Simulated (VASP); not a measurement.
Here is a VASP 6.6.1 calculation.

The input INCAR:

```
ALGO = Normal
EDIFF = 1E-7
EDIFFG = -0.03
ENCUT = 600
GGA = PS
IBRION = 2
ISIF = 3
ISMEAR = -1
LASPH = True
LCHARG = False
LREAL = False
LWAVE = False
NELM = 80
NSW = 80
PREC = Accurate
SIGMA = 0.15
```

The input KPOINTS:

```
k-points
0
Gamma
  14 14 7
```

Contents of POSCAR:

```
Si
1.0
    2.4440000000      0.0000000000      0.0000000000
   -1.2220000000      2.1165660868      0.0000000000
    0.0000000000      0.0000000000      4.1520000000
Si
2
Direct
    0.3333333333      0.6666666667      0.2500000000
    0.6666666667      0.3333333333      0.7500000000
```

Potentials or basis: VASP PAW PBE potentials, release 64 (Si).

Launch:

```sh
$ cat potpaw_PBE.64/Si/POTCAR > POTCAR
$ mpirun -np 1 vasp_std > vasp.out
```

(1) Predict the relaxed volume.

(2) Estimate the band gap on the k mesh.

(3) What does it give for the space group after relaxing (to 0.1 Å)?

Results:

(1) 14.01 Å³/atom.

(2) zero (bands 4 and 5 overlap by 12.72 eV).

(3) P6_3/mmc (No. 194).

Caveat: the volume moved by over 15 % at a fixed basis, so the end points are rough; the PAW data sets were made with another functional, which shifts forces and pressure a little.

Cost: the PBEsol cell relaxation behind this (2 atoms in its input) took 53 s (wall time) on one MPI rank of Intel Xeon Platinum 8488C (Sapphire Rapids). The host was shared, so the time is rough.
